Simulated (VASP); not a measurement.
Wanted: the native input for a VASP 6.6.1 run.

```
Task                   : single point
Functional             : PBE
Potentials or basis    : VASP PAW PBE potentials, release 64 (Na_pv, Te)
Cutoff                 : 520 eV
k mesh                 : 4 × 4 × 4
Occupations            : gaussian, width 0.01 eV
Spin                   : no spin polarisation
Dipole correction      : no
Further INCAR settings : ALGO = Normal; EDIFF = 1e-07; NBANDS = 17
```

The structure of Na2Te lies in POSCAR:

```
Na2Te
1.0
    0.0000000000      3.6390757113      3.6390757113
    3.6390757113      0.0000000000      3.6390757113
    3.6390757113      3.6390757113      0.0000000000
Na Te
2 1
Direct
    0.2500000000      0.2500000000      0.2500000000
    0.7500000000      0.7500000000      0.7500000000
    0.0000000000      0.0000000000      0.0000000000
```

The input as run:

INCAR

```
PREC = Accurate
ENCUT = 520
EDIFF = 1E-7
ISMEAR = 0
SIGMA = 0.01
LREAL = F
LASPH = T
NELM = 60
ALGO = Normal
ISIF = 2
LWAVE = F
LCHARG = T
GGA = PE
LELF = T
LVHAR = T
NBANDS = 17
```

KPOINTS

```
Automatic mesh
0
Gamma
  4 4 4
```

Potentials or basis: VASP PAW PBE potentials, release 64 (Na_pv, Te).

Launch:

```console
$ cat potpaw_PBE.64/Na_pv/POTCAR potpaw_PBE.64/Te/POTCAR > POTCAR
$ mpirun -np 1 vasp_std > vasp.out
```

Results of the run:

| Quantity | Value |
| --- | --- |
| Pressure | 0.5 GPa |
| Band gap on the k mesh | 2.08 eV, direct |

Caveat: spin-orbit coupling is left out, which moves the levels of the heavy elements.

Wall time 9.2 s on 1 thread of AMD EPYC 9R45 96-Core Processor (Zen 5) (shared host), peak memory 0.2 GiB.
